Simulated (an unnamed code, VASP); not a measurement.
## Si in VASP and in the unnamed code

```
Si
1.0
    -3.80939    3.80939    1.91868
     3.80939   -3.80939    1.91868
     3.49943    3.49943   -1.91868
Si
4
Direct
  0.17873 0.17873 0.35746
  0.82127 0.82127 0.64254
  0.17873 0.82127 0.00000
  0.82127 0.17873 0.00000
```

Change from the starting cell: engineering shear strain xy -0.0933, equal normal strain along x and y +0.1000.

Alike in both runs: task single point; functional PBEsol; k mesh 10 × 10 × 10; occupations gaussian, width 0.03 eV; no spin polarisation.

|  | VASP | unnamed code |
| --- | --- | --- |
| version | VASP 6.6.1 | unnamed code |
| potentials or method | VASP PAW PBE potentials, release 64 (Si), cutoff 520 eV | scalar-relativistic, plane waves, PAW |
| valence electrons in the cell | 16 | 16 |

|  | VASP | unnamed code | unnamed code less VASP |
| --- | --- | --- | --- |
| gap on the k mesh at the Fermi level (eV) | none | none | - |
| pressure (GPa) | -10.0 | -10.1 | -0.06 |
| traceless stress, the component that is largest in VASP (GPa) | 6.92 | 6.88 | -0.037 |
| rms of the force components (eV/Å) | 0.328 | 0.325 | -0.0025 |

VASP's potentials were made for PBE, not for PBEsol, and the unnamed code warns of the same on its side. Atom by atom the forces differ by 0.003 eV/Å (rms over components). A gap of «none» marks a metal or a gap that the smearing closes. With one functional, cell and mesh, what is left measures potentials, basis and numerics.

Time and hardware:

|  | VASP | unnamed code |
| --- | --- | --- |
| wall time | not given | 12 s |
| run on | 1 core | 1 thread |
| processor | Intel Xeon 6975P-C (Granite Rapids) | Intel Xeon Platinum 8375C (Ice Lake) |
| launch command | `mpirun -np 1 vasp_std > vasp.out` | `dft run input.yaml --threads 1 --pin off --max-ram 2048MiB --backend cpu --events-out ev --progress --plain --runs-dir out` |

Each time is that of a single run on a shared host, so it is rough. A run may also have computed things that aren't shown. The unnamed code was a development build.
